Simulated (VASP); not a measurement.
Si2Ru:

```
Si Ru
1.0
     0.00000    2.84129    2.84129
     2.84129    0.00000    2.84129
     2.84129    2.84129    0.00000
Si Ru
2 1
Direct
  0.25000 0.25000 0.25000
  0.75000 0.75000 0.75000
  0.00000 0.00000 0.00000
```

The cell comes from a database or a generator and needn't be the stable form of this composition.

Program: VASP 6.6.1. Alike in all runs: task single point; no spin polarisation; cell as given; k mesh 6 × 6 × 6; cutoff (eV) 520; smearing fermi-dirac 0.05 eV.

**Question.** Order these runs on this cell by their pressure, lowest first.
A. level LDA; potentials or basis VASP PAW LDA potentials, release 64 (Si, Ru_pv)
B. level revPBE; potentials or basis VASP PAW PBE potentials, release 64 (Si, Ru_pv)
C. level PBEsol; potentials or basis VASP PAW PBE potentials, release 64 (Si, Ru_pv)

**Answer.** A (-7.3 GPa), C (-4.6 GPa), B (1.1 GPa).

Caveats: the PAW data sets were made with another functional, which shifts forces and pressure a little (some runs).

Wall time of the runs with 3 atoms in the input: LDA single point, 7.6 s; PBEsol single point, 7.8 s. They ran on one MPI rank of Intel Xeon 6975P-C (Granite Rapids). Launch command: `mpirun -np 1 vasp_std > vasp.out`. The times give a sense of scale, and aren't a controlled comparison. The hosts were shared with other jobs.
